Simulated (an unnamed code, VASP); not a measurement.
# Sn: VASP beside the unnamed code

Aim: how closely do two programs agree when they are given the same cell, functional and k mesh? The structure shown is the start of the unnamed-code relaxation below; VASP solves that cell, so the two are compared at the walk's first step.

Calculated with the unnamed code; plane waves, with VASP 6.6.1 beside it; r2SCAN.

This is not the structure that Sn takes at ambient pressure and room temperature (diamond type or space group No. 141); it is a model or a phase of other conditions.

## 1. Set-up

It takes space group Imma (No. 74, orthorhombic). Conventional cell: a = 4.458 Å, b = 4.650 Å, c = 6.655 Å, α = 90.00°, β = 90.00°, γ = 90.00°. Nearest to Sn lie 4 Sn at 2.80 to 2.84 Å.

## 2. The unnamed code: relaxation, r2SCAN

The unnamed code runs on its PAW soft_1 files.

The two programs are compared at the cell with which this relaxation starts, whose forces are those of its first step.

The input, input.yaml:

```yaml
crystal:
  lattice:
    - [-0.0676122457, 3.2201887983, 3.3274822152]
    - [3.2201887983, -0.0676122457, 3.3274822152]
    - [3.1525765525, 3.1525765525, 0.0]
  atoms:
    - { symbol: Sn, position: [0.4975568574, 0.4975568574, 0.5023805735] }
    - { symbol: Sn, position: [0.7524431426, 0.7524431426, 0.7476194265] }
  conventional_axes: [[0, 0, 1], [1, -1, 0], [1, 1, -1]]
kpoints:
  mp_grid: { grid: [12, 12, 12], shift: [0.5, 0.5, 0.5] }
hamiltonian:
  xc: r2scan
  pseudopotentials: { kind: paw, paw: { folder: soft_1 } }
scf:
  occupations: { method: gaussian, width: 0.015 }
output:
  forces: true
  stress: true
  eigenvalues: true
relax:
  adjacent_minimum: "off"
  f_tol: 0.001
  max_steps: 60
  cell: { stress_tol: 0.01, fix: [a, angles] }
```

On the command line:

```sh
> dft run input.yaml --threads 4 --pin off --max-ram 10240MiB --backend cpu --events-out ev --progress --plain --runs-dir out
```

Numbers of over 12 decimals in the logs are rounded to 6 here.

Log:

```text
Engine: dft, x86_64-unknown-linux-gnu
Pseudopotentials: kind: paw
Pseudopotential: Sn, paw, valence charge 14, recommended cutoff 500 eV (meta_gga), soft_1/Sn.paw
Functional definition: r2SCAN
  parameter k0 = 0.174
  parameter k1 = 0.065
  parameter a1 = 4.9479
  exchange = r2scan_x(k0 = k0, k1 = k1, a1 = a1)
  correlation = r2scan_c
Crystal: 2 atoms, lattice volume = 68.979 Å³
Basis set: ecut = 500 eV, 1769 PW (Γ), exchange–correlation on 144×144×144 points (64 copies of the dense FFT grid, shifted against one another)
Bands: 18, of which v1, the nominal top of the filled ones, is band 14 counted from 1 (13 counted from 0)
Symmetry: 4 space group operations
Space group: C2/m (ITA 12), of the structure as read, at distance tolerance 4.1e-5 Å
k-points: 468 of 1728
Non-local potential: Sn, projectors of the file, l = 0: 2, l = 1: 2, l = 2: 2, l = 3: 1
PAW form: soft (Blöchl's): semilocal exchange-correlation on the pseudo side does not see the compensation charge
PAW frozen core: Sn, regenerated for the run's functional (the file was generated under x = pbe(κ = 0.804, μ = 0.219515), c = pbe(β = 0.066725))
PAW one-centre angular grid: Sn, 590 points (default); XC on 160 Gauss nodes
Initial density: superposition of atomic densities (chi_scale 0.1, normalization cell)
Initial wavefunctions: pseudopotential atomic-orbital guess
Functional: x = r2scan, c = r2scan; τ floored in thin density (d = 2e-4 eV/Å³)
iter 1 solved again at ethr=1.17e-3 eV; its pass at ethr=3.10e-3 eV (dr2=3.27e-1 eV) is discarded
SCF iter   1: F=—  HF=-12077.312432 eV  |F-HF|=—  |Δ(HF+E_count)|=         —  Δρ=2.20e-2  dr2=3.29e-1  dr2_τ=4.47e-3  ethr=1.17e-3  ⟨swp⟩=1.0  Hψ=58686  notcnv=0
preconditioner: auto → none  [insulator: Δε(μ)=0.054 eV  Ē_g=20.899 eV  σ=0.015 eV  W_gap=0.66  n_scr=14 (ndim 8)  ℏωp=23.7 eV  f_vac=0.006  D(μ)=0.24/eV (n_scr^D=0)  ε∞_Penn≈2.3]
SCF iter   2: F=—  HF=-12077.365752 eV  |F-HF|=—  |Δ(HF+E_count)|=   5.33e-2  Δρ=1.13e-2  dr2=7.39e-2  dr2_τ=8.25e-4  ethr=1.17e-3  ⟨swp⟩=2.0  Hψ=10295  notcnv=0
SCF iter   3: F=—  HF=-12077.383894 eV  |F-HF|=—  |Δ(HF+E_count)|=   1.81e-2  Δρ=1.06e-3  dr2=4.65e-4  dr2_τ=4.03e-5  ethr=2.64e-4  ⟨swp⟩=3.0  Hψ=16796  notcnv=0
SCF iter   4: F=—  HF=-12077.383999 eV  |F-HF|=—  |Δ(HF+E_count)|=   1.05e-4  Δρ=3.23e-4  dr2=6.54e-5  dr2_τ=3.95e-6  ethr=1.66e-6  ⟨swp⟩=2.0  Hψ=16849  notcnv=0
SCF iter   5: F=—  HF=-12077.383995 eV  |F-HF|=—  |Δ(HF+E_count)|=   4.40e-6  Δρ=7.90e-5  dr2=1.54e-6  dr2_τ=3.64e-8  ethr=2.34e-7  ⟨swp⟩=2.0  Hψ=14876  notcnv=0
SCF iter   6: F=-12077.383997 eV  HF=-12077.383997 eV  |F-HF|=2.12e-8  |Δ(HF+E_count)|=   1.76e-6  Δρ=9.33e-6  dr2=2.47e-8  dr2_τ=6.92e-10  ethr=3.57e-10  ⟨swp⟩=7.9  Hψ=43230  notcnv=0
SCF 1 converged in 6 iterations: F = -12077.383997 eV  dr2 = 2.47e-8
  greatest PAW one-centre occupation: 0.989 electrons in one spin orbital (limit 2), on the Sn atom at site 1 (counted from 0), in its partial waves of l = 2
relax step   1: F+E_penalty+E_count = -12077.38399675 eV  Δ(F+E_penalty+E_count) = +0.000e0 eV  max|allowed force component| = 1.000e-1 eV/Å  Δτ_max = 0.0000 Å  P = +1.240 GPa  Ω = 68.979 Å³  fix = [a, alpha, beta, gamma]  reactions: a +3.337 GPa; beta +0.031 GPa/rad  (6 SCF iters, dr2 threshold 1.00e-7 eV, accepted)
[...]
relax step   3: F+E_penalty+E_count = -12077.38489249 eV  Δ(F+E_penalty+E_count) = -8.957e-4 eV  max|allowed force component| = 4.873e-3 eV/Å  Δτ_max = 0.0058 Å  P = +1.056 GPa  Ω = 69.214 Å³  energy of the carried Pulay correction = -5.910e-6 eV  fix = [a, alpha, beta, gamma]  reactions: a +2.987 GPa; beta +0.050 GPa/rad  (10 SCF iters, accepted)
[...]
relax step   4: F+E_penalty+E_count = -12077.38494397 eV  Δ(F+E_penalty+E_count) = -5.148e-5 eV  max|allowed force component| = 1.019e-3 eV/Å  Δτ_max = 0.0002 Å  P = +0.980 GPa  Ω = 69.322 Å³  energy of the carried Pulay correction = -8.646e-6 eV  fix = [a, alpha, beta, gamma]  reactions: a +2.913 GPa; beta +0.046 GPa/rad  (5 SCF iters, dr2 threshold 4.67e-8 eV, accepted)
[...]
relax step   5: F+E_penalty+E_count = -12077.38494438 eV  Δ(F+E_penalty+E_count) = -4.174e-7 eV  max|allowed force component| = 6.382e-5 eV/Å  Δτ_max = 0.0001 Å  P = +0.970 GPa  Ω = 69.339 Å³  energy of the carried Pulay correction = -9.053e-6 eV  fix = [a, alpha, beta, gamma]  reactions: a +2.908 GPa; beta +0.048 GPa/rad  (5 SCF iters, dr2 threshold 5.92e-10 eV, accepted)
[...]
relax step   6: F+E_penalty+E_count = -12077.38495305 eV  Δ(F+E_penalty+E_count) = -8.666e-6 eV  max|allowed force component| = 5.915e-5 eV/Å  Δτ_max = 0.0000 Å  P = +0.970 GPa  Ω = 69.339 Å³  fix = [a, alpha, beta, gamma]  reactions: a +2.908 GPa; beta +0.048 GPa/rad  stress off target by 7.25e-4 GPa on what of the cell is left free  SCF on the basis re-selected at this cell (its energy is not comparable with the rows above)  (6 SCF iters)
basis re-selected at this cell: Δ(F+E_penalty+E_count) = -8.666e-6 eV, ΔP = -0.000 GPa vs the last step (what re-selecting the basis moved, of the pressure what is left beyond the Pulay correction that the steps carried, after the strain that the cell walked since its last selection, with what the two solves' SCF thresholds leave and, on support functions, any second-order correction that the steps lacked; it is no m [...]
SCF converged after 6 iterations
Free energy (F): -12077.384953 eV
Harris-Foulkes:  -12077.384953 eV  (|F-HF|=3.64e-12)
Internal energy: -12077.384921 eV  (E = F + TS)
E sigma→0 (E₀):  -12077.384937 eV
Entropy (-TS):   -0.000032 eV (-0.016 meV/atom)
Fermi energy:    7.634141 eV
--- Per-component energies (eV) ---
  E_band       = -269.629728
  E_kinetic    = 334.643708
  E_local      = -2634.828181  (includes V_loc(G=0)·N_el)
  E_nonlocal   = 289.179663
  E_hartree    = 1284.397654
  E_xc         = -229.491804
  E_vxc        = -168.925967  (∫ρ·V_xc dr)
  E_paw        = -8790.719450  (= ΣΔE_a)
  E_vpaw       = -669.580538  (= ΣTr[D̂ρ^β])
  E_aug_tail   = 0.000193  (compensation charges beyond the density's cutoff)
  E_vtau       = 11.086058  (kinetic-family band-sum trace: ∫τ·v_τ [+ j·A + Jᵃ·Aᵃ] dr)
  E_ewald      = -2332.037347
  E_core_change = 1.470642  (= ΣΔE_core)
  E_smearing   = -0.000032  (= −TS)
  E_closure    = -0.000000  (closes the sum)
  Σ components = -12077.384953   (vs F -12077.384953, Δ=0.00e0)
--- Forces (eV/Å), atoms counted from 1 ---
  atom   1  Sn     0.00003387     0.00003387     0.00005915
  atom   2  Sn    -0.00003387    -0.00003387    -0.00005915
  max |Σ_I F_I| component: 0.00e0 eV/Å
--- Stress (GPa, compression-positive) ---
        1.454294       1.453569      -0.033826
        1.453569       1.454294      -0.033826
       -0.033826      -0.033826      -0.000044
  P = ⅓ Tr σ = 0.9695 GPa (9.695 kbar)
--- Band table (eV; the first three rows and the last of 468) ---
  k-point 0: bands = [... 10 lower, -3.3744, 6.7552, 7.4985, 7.5309, 8.0208, 9.7250, 9.9809, 10.1248]
  k-point 1: bands = [... 10 lower, -3.2743, 5.9285, 7.1090, 7.4417, 8.2853, 9.8329, 9.9976, 10.8660]
  k-point 2: bands = [... 10 lower, -3.0331, 4.6183, 6.7634, 7.1774, 8.2346, 10.2240, 10.3996, 11.7369]
  k-point 467: bands = [... 10 lower, -1.5704, 1.1429, 5.6941, 6.1900, 8.1621, 10.8512, 11.0950, 13.7476]
--- Relaxed structure (5 steps of the walk, 4 accepted, 1 SCFs on fresh bases) ---
  F+E_penalty+E_count = -12077.38495305 eV   max|allowed force component| = 5.915e-5 eV/Å   (the final SCF, on the basis selected at the relaxed cell)
  cell:  # Å, volume = 69.3386 Å³
    - [-0.069029, 3.221606, 3.341951]
    - [3.221606, -0.069029, 3.341951]
    - [3.152577, 3.152577, 2.0598404890944139e-13]
  atoms:
    - { symbol: Sn, position: [0.496656, 0.496656, 0.503206] }
    - { symbol: Sn, position: [0.753344, 0.753344, 0.746794] }
```

Elapsed: 76 s, on 4 threads of AMD EPYC 7B13 (Zen 3), shared host; peak memory 1.1 GiB.

(Part 1 of 3 ends here.)

[Lines on the potential files, build, host, timing and source positions are cut from VASP's logs without a mark.]

[Logs are printed without paths, hosts, clocks, repeated set-up lines and the standing remarks that a program may print on its own settings, such as how far it seeks lower states.]

[Hosts, paths, dates, database ids (printed as entryN), source tags and the programs' standing remarks are cut or masked in the printed files.]

[VASP runs that did not converge can be left out without a line of their own.]
